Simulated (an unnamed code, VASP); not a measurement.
# Cross-check of In2SeS between VASP and the unnamed code, part 2 of 2

Wanted: the spread between two codes on one cell, functional and k mesh. Of the first pair: The structure shown is the start of the unnamed-code relaxation below; VASP solves that cell, so the two are compared at the walk's first step.

VASP 6.6.1 and the unnamed code.

So far: Starting point; the unnamed code: relaxation, PBE; VASP: single point, PBE, start cell, pair 1.

### 3. VASP: single point, PBE, start cell, pair 1 (continued)

Level of this step: PBE; plane waves and PAW (In_d, Se, S) (VASP).

Numbers of over 12 decimals in the logs are rounded to 6 here.

Parts of OUTCAR (step 3):

```text
ion  position               nearest neighbor table
   1  0.000  0.000  0.352-   4 2.58   4 2.58   4 2.58   2 2.72
   2  0.000  0.000  0.272-   3 2.58   3 2.58   3 2.58   1 2.72
   3  0.333  0.667  0.236-   2 2.58   2 2.58   2 2.58
   4  0.333  0.667  0.388-   1 2.58   1 2.58   1 2.58

  LATTYP: Found a hexagonal cell.
 ALAT       =     3.9430570000
 C/A-ratio  =     8.6585461483

 Subroutine GETGRP returns: Found  6 space group operations
 (whereof  6 operations were pure point group operations)

The static configuration has the point symmetry C_3v.

 Found     10 irreducible k-points:

   k-points           NKPTS =     10   k-points in BZ     NKDIM =     10   number of bands    NBANDS=     25

   dimension x,y,z NGX =    28 NGY =   28 NGZ =  224
   dimension x,y,z NGXF=    56 NGYF=   56 NGZF=  448

   ENCUT  =  400.0 eV  29.40 Ry    5.42 a.u.   6.43  6.43 55.68*2*pi/ulx,y,z

   NELECT =      38.0000    total number of electrons

 k-points in reciprocal lattice and weights: Automatic mesh
   0.00000000  0.00000000  0.00000000       0.016
   0.12500000 -0.00000000  0.00000000       0.094
   0.25000000 -0.00000000  0.00000000       0.094
   0.37500000 -0.00000000  0.00000000       0.094
   0.50000000 -0.00000000  0.00000000       0.047
   0.12500000  0.12500000  0.00000000       0.094
   0.25000000  0.12500000  0.00000000       0.188
   0.37500000  0.12500000  0.00000000       0.188
   0.25000000  0.25000000  0.00000000       0.094
   0.37500000  0.25000000  0.00000000       0.094

 dipolmoment           0.000000      0.000000      0.049902 electrons x Angstroem

 average (electrostatic) potential at core
       1-104.1636       2-104.3962       3 -61.3269       4 -94.2555

 E-fermi :  -2.8601

 k-point     1 :       0.0000    0.0000    0.0000
  band No.  band energies     occupation
    ...
     15      -4.4437      2.00000
     16      -4.4437      2.00000
     17      -4.3594      2.00000
     18      -4.3594      2.00000
     19      -3.8720      2.00000
     20      -2.0456      0.00000
     21      -0.7502      0.00000
     22       1.4239      0.00000
     23       1.4239      0.00000
     24       1.6436      0.00000
    ...

 k-point     2 :       0.1250   -0.0000    0.0000
  band No.  band energies     occupation
    ...
     15      -5.2561      2.00000
     16      -5.0164      2.00000
     17      -4.6276      2.00000
     18      -4.5225      2.00000
     19      -3.8002      2.00000
     20      -1.3765      0.00000
     21      -0.1197      0.00000
     22       0.7243      0.00000
     23       1.5794      0.00000
     24       1.7987      0.00000
    ...

 k-point     3 :       0.2500   -0.0000    0.0000
  band No.  band energies     occupation
    ...
     15      -6.2998      2.00000
     16      -5.5658      2.00000
     17      -5.0412      2.00000
     18      -4.8543      2.00000
     19      -3.8734      2.00000
     20      -0.8855      0.00000
     21      -0.7150      0.00000
     22       1.1618      0.00000
     23       1.3649      0.00000
     24       1.7456      0.00000
    ...

  Total        1.5628520      1.5628515      2.2436115      0.0000002      0.0000000     -0.0000000
  in kB        5.4469544      5.4469527      7.8195821      0.0000008      0.0000000     -0.0000000
  external PRESSURE =       6.2378297 kB  Pullay stress =       0.0000000 kB

  energy-cutoff  :      400.00
  volume of cell :      459.70
      direct lattice vectors                 reciprocal lattice vectors
     3.943057000  0.000000000  0.000000000     0.253610333  0.146421980  0.000000000
    -1.971528000  3.414787000  0.000000000     0.000000000  0.292844034  0.000000000
     0.000000000  0.000000000 34.141141000     0.000000000  0.000000000  0.029290175

 POSITION                                       TOTAL-FORCE (eV/Angst)
 -----------------------------------------------------------------------------------
      0.00000      0.00000     12.01472         0.000000     -0.000000      0.946962
      0.00000      0.00000      9.29259         0.000000     -0.000000      0.390962
     -0.00000      2.27653      8.06837         0.000000      0.000000     -0.965545
     -0.00000      2.27653     13.23894        -0.000000     -0.000000     -0.372380
 -----------------------------------------------------------------------------------
    total drift:                                0.000269     -0.000281      0.000723

  FREE ENERGIE OF THE ION-ELECTRON SYSTEM (eV)
  ---------------------------------------------------
  free  energy   TOTEN  =       -14.7102074731 eV

  energy  without entropy=      -14.7102074681  energy(sigma->0) =      -14.71020747

 vacuum level on the upper side and lower side of the slab         2.699         2.029

 total charge
# of ion       s       p       d       tot
------------------------------------------
    1        0.844   0.650   9.889  11.383
    2        0.861   0.732   9.894  11.488
    3        1.468   2.381   0.026   3.874
    4        1.353   2.324   0.000   3.677
--------------------------------------------------
tot          4.526   6.086  19.809  30.422

[... 3 further parts left out ...]
```

### 4. Side by side

Known differences besides the potentials themselves: the unnamed code cuts the interaction across the vacuum, VASP repeats the sheet with a dipole correction (LDIPOL); the data sets hold 48 valence electrons in the unnamed code (on its default PAW (the set named soft_2) files) and 38 in VASP; the cutoff is 420 eV in the unnamed code and 400 eV in VASP. Total energies have different zeros and are not compared.

Forces (eV/Å; atoms numbered as in POSCAR):

| atom | unnamed code x, y, z | VASP x, y, z |
| --- | --- | --- |
| In1 | 0.000, 0.000, 0.951 | 0.000, 0.000, 0.947 |
| In2 | 0.000, 0.000, 0.371 | 0.000, 0.000, 0.391 |
| Se3 | 0.000, 0.000, -0.946 | 0.000, 0.000, -0.966 |
| S4 | 0.000, 0.000, -0.376 | 0.000, 0.000, -0.372 |

The forces differ by 8.2 meV/Å r.m.s., which is 2.0 % of the r.m.s. force of 0.420 eV/Å (both taken over all components). Where the cell holds vacuum, a pressure given here is an average over it and none of the material.

### 5. The unnamed code: relaxation, PBE

This run makes the geometry at which the two programs are then compared.

The structure compared here is the end of the unnamed-code relaxation.

This is the run of step 2 again, met here at its other cell.

### 6. VASP: single point, PBE, relaxed cell, pair 2

The same cell, functional, mesh and smearing now go to VASP, with its own data sets.

Input file INCAR:

```
SYSTEM = In2SeS
PREC = Accurate
ENCUT = 400
EDIFF = 1E-06
NELM = 120
ISMEAR = -1
SIGMA = 0.05
LREAL = .FALSE.
ALGO = Normal
GGA = PE
NBANDS = 25
LORBIT = 11
LWAVE = .FALSE.
LCHARG = .FALSE.
ISIF = 2
LDIPOL = .TRUE.
IDIPOL = 3
DIPOL = 0.5 0.5 0.312
LVHAR = .TRUE.
LASPH = .TRUE.
GGA_COMPAT = .FALSE.
EFERMI = MIDGAP
NELMDL = -8
KPAR = 2
```

Input file POSCAR:

```
In2SeS
1.0
    4.0029041138      0.0000000000      0.0000000000
   -2.0014520569      3.4666166514      0.0000000000
    0.0000000000      0.0000000000     34.1411406009
In Se S
2 1 1
Direct
    0.0000000000      0.0000000000      0.3548152999
    0.0000000000      0.0000000000      0.2720385230
    0.3333333333      0.6666666667      0.2334397594
    0.3333333333      0.6666666667      0.3878957977
```

Input file KPOINTS:

```
Automatic mesh
0
Gamma
8 8 1
0 0 0
```

Potentials, in the order of the species: In_d, Se and S (PBE family, release 64).

Launch:

```console
mpirun -np 2 vasp_std
```

The log of the run:

```text
[... set-up lines as in an earlier step ...]
 entering main loop
       N       E                     dE             d eps       ncg     rms          rms(c)
DAV:   1     0.266528690102E+03    0.26653E+03   -0.13493E+04   612   0.949E+02
DAV:   2     0.171869782441E+02   -0.24934E+03   -0.24605E+03   573   0.270E+02
DAV:   3    -0.144870678125E+02   -0.31674E+02   -0.31412E+02   662   0.115E+02
DAV:   4    -0.154511113641E+02   -0.96404E+00   -0.96156E+00   622   0.253E+01
[...]
DAV:  25    -0.148231251509E+02   -0.25921E-05   -0.47346E-08   420   0.120E-03    0.346E-04
DAV:  26    -0.148231261519E+02   -0.10010E-05   -0.15732E-08   390   0.824E-04    0.211E-04
DAV:  27    -0.148231269234E+02   -0.77158E-06   -0.10577E-08   355   0.555E-04
   1 F= -.14823127E+02 E0= -.14823127E+02  d E =-.512080E-07
```

OUTCAR, selected parts (step 6):

```text
  Total       -0.0227532     -0.0227532     -0.0190107     -0.0000000      0.0000000      0.0000000
  in kB       -0.0769474     -0.0769474     -0.0642910     -0.0000000      0.0000000      0.0000000
  external PRESSURE =      -0.0727286 kB  Pullay stress =       0.0000000 kB

 POSITION                                       TOTAL-FORCE (eV/Angst)
 -----------------------------------------------------------------------------------
      0.00000      0.00000     12.11380        -0.000000     -0.000000     -0.008527
      0.00000      0.00000      9.28771        -0.000000     -0.000000      0.020628
     -0.00000      2.31108      7.96990         0.000000     -0.000000     -0.018923
     -0.00000      2.31108     13.24320        -0.000000      0.000000      0.006822
 -----------------------------------------------------------------------------------
    total drift:                                0.000000      0.000000      0.002540

  FREE ENERGIE OF THE ION-ELECTRON SYSTEM (eV)
  ---------------------------------------------------
  free  energy   TOTEN  =       -14.8231269234 eV

  energy  without entropy=      -14.8231268722  energy(sigma->0) =      -14.82312690

[... 1 part as in an earlier step ...]

[... 2 further parts left out ...]
[key lines of the parts left out:]
E-fermi :  -3.0141
```

### 7. Comparison

What differs besides the data sets and the points named for the pairs above, as far as they apply: the data sets hold 48 valence electrons in the unnamed code (on its default PAW (the set named soft_2) files) and 38 in VASP. Total energies have different zeros and are not compared.

The two programs side by side:

| quantity | unnamed code | VASP | difference |
| --- | --- | --- | --- |
| gap on the k mesh (eV) | 1.512 | 1.510 | +0.002 |

The largest component of a force difference here is 16 meV/Å. A gap on the mesh is an upper bound, since the band edges may lie between its points. Where the cell holds vacuum, a pressure given here is an average over it and none of the material.

### 8. Results

```yaml
r_m_s_force_difference_single_point_pbe_start_cell_pair_1: 2.0 % of the r.m.s. force
difference_in_gap_on_the_k_mesh_single_point_pbe_relaxed_cell_pair_2: 0.0020 eV
r_m_s_force_difference_single_point_pbe_relaxed_cell_pair_2: 7.0 meV/Å
```

What this shows: The r.m.s. force difference is 2.0 % of the r.m.s. force (single point, PBE, start cell, pair 1), within the 3 % picked in this series as the mark of a large difference. The data sets hold unlike numbers of valence electrons (48 in the unnamed code and 38 in VASP), so part of the differences may come from the potentials. Such differences can come from data sets, numerical settings and the points named under the comparisons, not from the functional's error against experiment.

[Lines on the potential files, build, host, timing and source positions are cut from VASP's logs without a mark.]

[Logs are printed without paths, hosts, clocks, repeated set-up lines and the standing remarks that a program may print on its own settings, such as how far it seeks lower states.]

[Hosts, paths, dates, database ids (printed as entryN), source tags and the programs' standing remarks are cut or masked in the printed files.]

[VASP runs that did not converge can be left out without a line of their own.]
